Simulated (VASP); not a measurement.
# YTe in VASP: notebook

Runs on YTe. Level: PBEsol. Tasks: single point.

Program: VASP 6.6.1. These are calculated values, not measurements. Logs are shortened: lines on timing, memory, paths and dates and some standing lists are left out, and cuts for length are marked.

### Step 1. The cell of the first run

It takes space group Fm-3m (No. 225, cubic). Conventional cell: a = 5.607 Å, b = 5.607 Å, c = 5.607 Å, α = 90.00°, β = 90.00°, γ = 90.00°. Within 3.7 Å of Y (site symmetry m-3m) lie 6 Te at 2.80 Å. Within 3.7 Å of Te (site symmetry m-3m) lie 6 Y at 2.80 Å.

### Step 2. Single point, PBEsol (strain -0.080 along x and y, -0.080 along z)

Contents of INCAR:

```
PREC     = Accurate       # precision mode
ENCUT    = 520            # plane-wave cutoff, eV
EDIFF    = 1E-6           # SCF threshold, eV
ISMEAR   = 0              # smearing method
SIGMA    = 0.15           # smearing width, eV
LREAL    = F              # projectors in reciprocal space
LASPH    = T              # aspherical terms in the spheres
NELM     = 100            # most SCF steps
ALGO     = Normal         # electronic algorithm
ISIF     = 2              # what is computed and relaxed
LWAVE    = F              # write WAVECAR
LCHARG   = F              # write CHGCAR
GGA      = PS             # functional
NBANDS   = 16             # bands
```

Contents of KPOINTS:

```
Automatic mesh
0
Gamma
  14 14 14
```

Contents of POSCAR:

```
YTe
1.0
    0.0000000000      2.8037000000      2.8037000000
    2.8037000000      0.0000000000      2.8037000000
    2.8037000000      2.8037000000      0.0000000000
Y Te
1 1
Direct
    0.0000000000      0.0000000000      0.0000000000
    0.5000000000      0.5000000000      0.5000000000
```

Potentials or basis: VASP PAW PBE potentials, release 64 (Y_sv, Te).

Command:

```sh
cat potpaw_PBE.64/Y_sv/POTCAR potpaw_PBE.64/Te/POTCAR > POTCAR
mpirun -np 1 vasp_std > vasp.out
```

OUTCAR:

```text
PREC = Accurate
   ENCUT = 520
   EDIFF = 1E-6
   ISMEAR = 0
   LREAL = F
   LASPH = T
   NELM = 100
   ISIF = 2
   GGA = PS

 ion  position               nearest neighbor table
   1  0.000  0.000  0.000-   2 2.80   2 2.80   2 2.80   2 2.80   2 2.80   2 2.80
   2  0.500  0.500  0.500-   1 2.80   1 2.80   1 2.80   1 2.80   1 2.80   1 2.80

  LATTYP: Found a face centered cubic cell.
 ALAT       =     5.6074000000

  Lattice vectors:

 A1 = (   0.0000000000,   2.8037000000,   2.8037000000)
 A2 = (   2.8037000000,   0.0000000000,   2.8037000000)
 A3 = (   2.8037000000,   2.8037000000,   0.0000000000)

Analysis of symmetry for initial positions (statically):
=====================================================================
 Subroutine PRICEL returns:
 Original cell was already a primitive cell.

 Routine SETGRP: Setting up the symmetry group for a
 face centered cubic supercell.

 Subroutine GETGRP returns: Found 48 space group operations
 (whereof 48 operations were pure point group operations)
 out of a pool of 48 trial point group operations.

The static configuration has the point symmetry O_h .

Analysis of symmetry for dynamics (positions and initial velocities):
=====================================================================
 Subroutine PRICEL returns:
 Original cell was already a primitive cell.

 Routine SETGRP: Setting up the symmetry group for a
 face centered cubic supercell.

 Subroutine GETGRP returns: Found 48 space group operations
 (whereof 48 operations were pure point group operations)
 out of a pool of 48 trial point group operations.

The dynamic configuration has the point symmetry O_h .

 Subroutine INISYM returns: Found 48 space group operations
 (whereof 48 operations are pure point group operations),
 and found     1 'primitive' translations

----------------------------------------------------------------------------------------

                                     Primitive cell

  volume of cell :      44.0783

  direct lattice vectors                    reciprocal lattice vectors
     0.000000000  2.803700000  2.803700000    -0.178335771  0.178335771  0.178335771
     2.803700000  0.000000000  2.803700000     0.178335771 -0.178335771  0.178335771
     2.803700000  2.803700000  0.000000000     0.178335771  0.178335771 -0.178335771

  length of vectors
     3.965030565  3.965030565  3.965030565     0.308886615  0.308886615  0.308886615

  position of ions in fractional coordinates (direct lattice)
     0.000000000  0.000000000  0.000000000
     0.500000000  0.500000000  0.500000000

  ion indices of the primitive-cell ions
   primitive index   ion index
                 1           1
                 2           2

----------------------------------------------------------------------------------------

 KPOINTS: Automatic mesh

Automatic generation of k-mesh.
 Grid dimensions read from file:
 generate k-points for:   14   14   14

 Generating k-lattice:

  Cartesian coordinates                     Fractional coordinates (reciprocal lattice)
    -0.012738269  0.012738269  0.012738269     0.071428571  0.000000000  0.000000000
     0.012738269 -0.012738269  0.012738269     0.000000000  0.071428571  0.000000000
     0.012738269  0.012738269 -0.012738269     0.000000000  0.000000000  0.071428571

  Length of vectors
     0.022063330  0.022063330  0.022063330

  Shift w.r.t. Gamma in fractional coordinates (k-lattice)
     0.000000000  0.000000000  0.000000000

 Subroutine IBZKPT returns following result:
 ===========================================

 Found    104 irreducible k-points:

 Following reciprocal coordinates:
            Coordinates               Weight
  0.000000  0.000000  0.000000      1.000000
  0.071429  0.000000  0.000000      8.000000
  0.142857  0.000000  0.000000      8.000000
  0.214286  0.000000  0.000000      8.000000
  0.285714  0.000000  0.000000      8.000000
  0.357143  0.000000  0.000000      8.000000
[... 16 lines left out ...]
  0.214286  0.142857  0.000000     24.000000
  0.285714  0.142857  0.000000     24.000000
 [... further k-points ...]
   k-points           NKPTS =    104   k-points in BZ     NKDIM =    104   number of bands    NBANDS=     16
   number of dos      NEDOS =    301   number of ions     NIONS =      2
   total plane-waves  NPLWV =  27000
   dimension x,y,z NGX =    30 NGY =   30 NGZ =   30
   dimension x,y,z NGXF=    60 NGYF=   60 NGZF=   60
   ions per type =               1   1
   NGX,Y,Z   is equivalent  to a cutoff of  12.58, 12.58, 12.58 a.u.
   NGXF,Y,Z  is equivalent  to a cutoff of  25.16, 25.16, 25.16 a.u.
 SYSTEM =  unknown system
   PREC   = accura    normal or accurate (medium, high low for compatibility)
   ISTART =      0    job   : 0-new  1-cont  2-samecut
   ICHARG =      2    charge: 1-file 2-atom 10-const
   ISPIN  =      1    spin polarized calculation?
   LNONCOLLINEAR =      F non collinear calculations
   LSORBIT =      F    spin-orbit coupling
   LASPH  =      T    aspherical Exc in radial PAW
   ENCUT  =  520.0 eV  38.22 Ry    6.18 a.u.   7.37  7.37  7.37*2*pi/ulx,y,z
   NELM   =    100;   NELMIN=  2; NELMDL= -5     # of ELM steps
   EDIFF  = 0.1E-05   stopping-criterion for ELM
   LREAL  =      F    real-space projection
[... 7 lines left out ...]
   TEBEG  =    0.0;   TEEND  =   0.0 temperature during run
   PSTRESS=    0.0 pullay stress
   NELECT =      17.0000    total number of electrons
   NUPDOWN=      -1.0000    fix difference up-down
   EMIN   =  10.00;   EMAX   =-10.00  energy-range for DOS
   EFERMI =   0.00;   METHOD = LEGACY
   ISMEAR =     0;   SIGMA  =   0.15  broadening in eV -4-tet -1-fermi 0-gaus
   EFERMI_NEDOS =   21; number of points for ismear=-14 and -15
   IALGO  =     38    algorithm
   IMIX   =      4    mixing-type and parameters
     AMIX     =   0.40;   BMIX     =  1.00
     AMIX_MAG =   1.60;   BMIX_MAG =  1.00
  volume/ion in A,a.u.               =      22.04       148.73
  Fermi-wavevector in a.u.,A,eV,Ry     =   1.191652  2.251897 19.320756  1.420035
  Thomas-Fermi vector in A             =   2.327709
   LORBIT       =      0    0 simple, 1 ext, 2 COOP (PROOUT), +10 PAW based schemes
   GGA     = PS    functional components
   LHFCALC =     F    Hartree Fock is set to
   AEXX    =    0.0000 exact exchange contribution
   IVDW    =     0    specifies the selected vdW correction
   LEPSILON=     F    determine dielectric tensor
   LRPA    =     F    only Hartree local field effects (RPA)
 non-spin polarized calculation
 Gauss-broadening in eV      SIGMA  =   0.15
  energy-cutoff  :      520.00
  volume of cell :       44.08
 maximum number of plane-waves:      1243
 NGX is ok and might be reduce to    30
   NGX = 15   NGY = 15   NGZ = 15

 number of electron      16.9999999 magnetization

 Free energy of the ion-electron system (eV)
  ---------------------------------------------------
  ext. energy  EPLUGINS =         0.00000000
  ---------------------------------------------------
  free energy    TOTEN  =       -12.23288083 eV

  energy without entropy =      -12.22107988  energy(sigma->0) =      -12.22698035

 E-fermi :   9.1619     XC(G=0): -11.1726

 val. band max:        9.1578541583   @ k =   0.3571   0.1429   0.0714
 cond. band min:       9.1955140830   @ k =   0.0714   0.0714   0.0000
 fundamental gap:      0.0376599247
 Fermi energy:         9.1618874199

 k-point     1 :       0.0000    0.0000    0.0000
  band No.  band energies     occupation
      1     -33.6910      2.00000
      2     -13.8123      2.00000
      3     -13.8123      2.00000
      4     -13.8123      2.00000
      5      -4.9809      2.00000
      6       7.4822      2.00000
[... 8 lines left out ...]
     15      14.3129      0.00000
     16      22.1322      0.00000

 k-point     2 :       0.0714    0.0000    0.0000
  band No.  band energies     occupation
      1     -33.6896      2.00000
      2     -13.8366      2.00000
      3     -13.8126      2.00000
      4     -13.8126      2.00000
      5      -4.8982      2.00000
      6       6.8764      2.00000
[... 8 lines left out ...]
     15      14.5731      0.00000
     16      20.7776      0.00000

 k-point     3 :       0.1429    0.0000    0.0000
  band No.  band energies     occupation
      1     -33.6857      2.00000
      2     -13.9033      2.00000
      3     -13.8135      2.00000
      4     -13.8135      2.00000
      5      -4.6601      2.00000
      6       5.7972      2.00000
[... 8 lines left out ...]
     15      15.2818      0.00000
     16      19.4274      0.00000

 k-point     4 :       0.2143    0.0000    0.0000
  band No.  band energies     occupation
      1     -33.6802      2.00000
      2     -13.9965      2.00000
      3     -13.8148      2.00000
      4     -13.8148      2.00000
      5      -4.2947      2.00000
      6       4.6732      2.00000
[... 8 lines left out ...]
     15      16.1666      0.00000
     16      18.7178      0.00000

 k-point     5 :       0.2857    0.0000    0.0000
  band No.  band energies     occupation
      1     -33.6739      2.00000
      2     -14.0961      2.00000
      3     -13.8162      2.00000
      4     -13.8162      2.00000
      5      -3.8476      2.00000
      6       3.6314      2.00000
[... 8 lines left out ...]
     15      17.2599      0.00000
     16      17.6792      0.00000

 k-point     6 :       0.3571    0.0000    0.0000
  band No.  band energies     occupation
      1     -33.6683      2.00000
      2     -14.1826      2.00000
      3     -13.8174      2.00000
      4     -13.8174      2.00000
      5      -3.3865      2.00000
      6       2.7531      2.00000
[... 8 lines left out ...]
     15      16.6449      0.00000
     16      16.6449      0.00000
[... 267 lines left out ...]
 k-point    21 :      -0.0714    0.0714    0.0000
  band No.  band energies     occupation
      1     -33.6874      2.00000
      2     -13.8685      2.00000
      3     -13.8245      2.00000
      4     -13.8081      2.00000
      5      -4.7657      2.00000
      6       6.1727      2.00000
[... 8 lines left out ...]
     15      14.9792      0.00000
     16      19.7983      0.00000

 k-point    22 :       0.1429    0.1429    0.0000
  band No.  band energies     occupation
      1     -33.6839      2.00000
      2     -13.8888      2.00000
      3     -13.8352      2.00000
      4     -13.8352      2.00000
      5      -4.5846      2.00000
      6       5.1376      2.00000
[... 8 lines left out ...]
     15      15.5562      0.00000
     16      19.4178      0.00000

 k-point    23 :       0.2143    0.1429    0.0000
  band No.  band energies     occupation
      1     -33.6797      2.00000
      2     -13.9470      2.00000
      3     -13.8449      2.00000
      4     -13.8374      2.00000
      5      -4.3523      2.00000
      6       4.4919      2.00000
[... 8 lines left out ...]
     15      16.2624      0.00000
     16      18.2111      0.00000

 k-point    24 :       0.2857    0.1429    0.0000
  band No.  band energies     occupation
      1     -33.6741      2.00000
      2     -14.0289      2.00000
      3     -13.8510      2.00000
      4     -13.8378      2.00000
      5      -4.0272      2.00000
      6       3.8566      2.00000
[... 8 lines left out ...]
     15      17.2126      0.00000
     16      17.9390      0.00000

 [... further k-points ...]
[... 5 lines left out ...]
  --------------------------------------------------------------------------------------
  -------------------------------------------------------------------------------------
  Total        7.7340539      7.7340539      7.7340539     -0.0000000     -0.0000000      0.0000000
  in kB      281.1209125    281.1209125    281.1209125     -0.0000000     -0.0000000      0.0000000
  external PRESSURE =     281.1209125 kB  Pullay stress =       0.0000000 kB

 VOLUME and BASIS-vectors are now :
 -----------------------------------------------------------------------------
  energy-cutoff  :      520.00
  volume of cell :       44.08
      direct lattice vectors                 reciprocal lattice vectors
     0.000000000  2.803700000  2.803700000    -0.178335771  0.178335771  0.178335771
     2.803700000  0.000000000  2.803700000     0.178335771 -0.178335771  0.178335771
     2.803700000  2.803700000  0.000000000     0.178335771  0.178335771 -0.178335771

 POSITION                                       TOTAL-FORCE (eV/Angst)
 -----------------------------------------------------------------------------------
      0.00000      0.00000      0.00000         0.000000     -0.000000      0.000000
      2.80370      2.80370      2.80370        -0.000000      0.000000     -0.000000
 -----------------------------------------------------------------------------------
    total drift:                               -0.000000      0.000000      0.000000

  FREE ENERGIE OF THE ION-ELECTRON SYSTEM (eV)
  ---------------------------------------------------
  free  energy   TOTEN  =       -12.2328808255 eV

  energy  without entropy=      -12.2210798808  energy(sigma->0) =      -12.22698035
```

Wall time 78 s (1 thread of Intel Xeon 8259CL, shared host); peak memory 0.25 GiB.

What came out:

- Free energy: -12.2329 eV
- Pressure: 28.1 GPa
- Band gap on the k mesh: zero (an odd number of electrons rules out a gap without spin polarisation)

Levels at points of the mesh, in eV from the Fermi level:
| k point | band 6 | band 7 | band 8 | band 9 | band 10 | band 11 | band 12 | band 13 |
| --- | --- | --- | --- | --- | --- | --- | --- | --- |
| (0.00, 0.00, 0.00) | -1.68 | -1.68 | -1.68 | -0.48 | -0.48 | -0.48 | 0.51 | 0.51 |
| (0.50, 0.00, 0.00) | -7.26 | -4.66 | -4.66 | 2.05 | 2.33 | 2.33 | 2.74 | 5.58 |
| (0.50, 0.50, 0.00) | -5.32 | -3.07 | -3.07 | -2.69 | 1.80 | 2.85 | 3.49 | 3.49 |

Caveat: the cell differs from its parent crystal (strain -0.080 along x and y, -0.080 along z); the cell stands under pressure; the PAW data sets were made with another functional, which shifts forces and pressure a little; spin-orbit coupling is left out, which moves the levels of the heavy elements; an odd number of electrons without spin polarisation forces a metal; a magnetic or distorted state may lie lower.

### Step 3. Single point, PBEsol (strain -0.040 along x and y, -0.040 along z)

Contents of INCAR:

```
ALGO     = Normal         # electronic algorithm
EDIFF    = 1E-6           # SCF threshold, eV
ENCUT    = 520            # plane-wave cutoff, eV
GGA      = PS             # functional
ISIF     = 2              # what is computed and relaxed
ISMEAR   = 0              # smearing method
LASPH    = T              # aspherical terms in the spheres
LCHARG   = F              # write CHGCAR
LREAL    = F              # projectors in reciprocal space
LWAVE    = F              # write WAVECAR
NBANDS   = 16             # bands
NELM     = 100            # most SCF steps
PREC     = Accurate       # precision mode
SIGMA    = 0.15           # smearing width, eV
```

Contents of KPOINTS:

```
k-points
0
Gamma
  14 14 14
```

Contents of POSCAR:

```
YTe
1.0
    0.0000000000      2.9256000000      2.9256000000
    2.9256000000      0.0000000000      2.9256000000
    2.9256000000      2.9256000000      0.0000000000
Y Te
1 1
Direct
    0.0000000000      0.0000000000      0.0000000000
    0.5000000000      0.5000000000      0.5000000000
```

Potentials or basis: VASP PAW PBE potentials, release 64 (Y_sv, Te).

Command:

```sh
cat potpaw_PBE.64/Y_sv/POTCAR potpaw_PBE.64/Te/POTCAR > POTCAR
mpirun -np 1 vasp_std > vasp.out
```

It took 62 s on 1 thread of Intel Xeon 8259CL, shared host; peak memory 0.26 GiB.

The run converged. Its results:

```yaml
Free_energy: -12.9187 eV
Pressure: 10.3 GPa
Band_gap_on_the_k_mesh: zero (an odd number of electrons rules out a gap without spin polarisation)
```

Levels at points of the mesh, in eV from the Fermi level:
| k point | band 5 | band 6 | band 7 | band 8 | band 9 | band 10 | band 11 | band 12 | band 13 | band 14 |
| --- | --- | --- | --- | --- | --- | --- | --- | --- | --- | --- |
| (0.00, 0.00, 0.00) | -13.68 | -1.98 | -1.98 | -1.98 | -0.36 | -0.36 | -0.36 | 0.42 | 0.42 | 2.48 |
| (0.50, 0.00, 0.00) | -12.13 | -6.79 | -4.39 | -4.39 | 1.79 | 2.05 | 2.05 | 2.30 | 5.02 | 5.02 |
| (0.50, 0.50, 0.00) | -12.67 | -5.28 | -3.25 | -3.25 | -2.28 | 1.51 | 2.08 | 3.01 | 3.01 | 4.23 |

Caveat: the cell differs from its parent crystal (strain -0.040 along x and y, -0.040 along z); the cell stands under pressure; the PAW data sets were made with another functional, which shifts forces and pressure a little; spin-orbit coupling is left out, which moves the levels of the heavy elements; an odd number of electrons without spin polarisation forces a metal; a magnetic or distorted state may lie lower.

### Step 4. Single point, PBEsol (strain +0.040 along x and y, +0.040 along z)

Contents of INCAR:

```
SYSTEM = YTe
  ALGO = Normal
  EDIFF = 1E-7
  ENCUT = 520
  GGA = PS
  ISIF = 2
  ISMEAR = 0
  LASPH = .TRUE.
  LCHARG = .FALSE.
  LREAL = .FALSE.
  LWAVE = .FALSE.
  NBANDS = 16
  NELM = 60
  PREC = Accurate
  SIGMA = 0.15
```

Contents of KPOINTS:

```
k-points
0
G
  14 14 14
  0 0 0
```

Contents of POSCAR:

```
YTe
1.0
    0.0000000000      3.1694000000      3.1694000000
    3.1694000000      0.0000000000      3.1694000000
    3.1694000000      3.1694000000      0.0000000000
Y Te
1 1
Direct
    0.0000000000      0.0000000000      0.0000000000
    0.5000000000      0.5000000000      0.5000000000
```

Command:

```sh
cat potpaw_PBE.64/Y_sv/POTCAR potpaw_PBE.64/Te/POTCAR > POTCAR
mpirun -np 1 vasp_std > vasp.out
```

Wall time 2.1 min (1 thread of Intel Xeon 8259CL, shared host); peak memory 0.3 GiB.

Results (log left out):

| Item | Value |
| --- | --- |
| Free energy | -12.9289 eV |
| Pressure | -6.5 GPa |
| Band gap on the k mesh | zero (an odd number of electrons rules out a gap without spin polarisation) |

Levels at points of the mesh, in eV from the Fermi level:
```csv
k point,band 5,band 6,band 7,band 8,band 9,band 10,band 11,band 12,band 13,band 14
"(0.00, 0.00, 0.00)",-12.87,-2.30,-2.30,-2.30,-0.20,-0.20,-0.20,0.28,0.28,0.62
"(0.50, 0.00, 0.00)",-12.02,-5.95,-3.92,-3.92,1.36,1.53,1.53,1.60,4.16,4.16
"(0.50, 0.50, 0.00)",-12.19,-4.93,-3.32,-3.32,-1.65,0.96,1.06,2.17,2.17,2.57
```

Caveat: the cell differs from its parent crystal (strain +0.040 along x and y, +0.040 along z); the cell stands under tension; the PAW data sets were made with another functional, which shifts forces and pressure a little; spin-orbit coupling is left out, which moves the levels of the heavy elements; an odd number of electrons without spin polarisation forces a metal; a magnetic or distorted state may lie lower.

[end of part 1 of 3]

The gap in the log of VASP goes by the Fermi energy; the results here count the filled bands.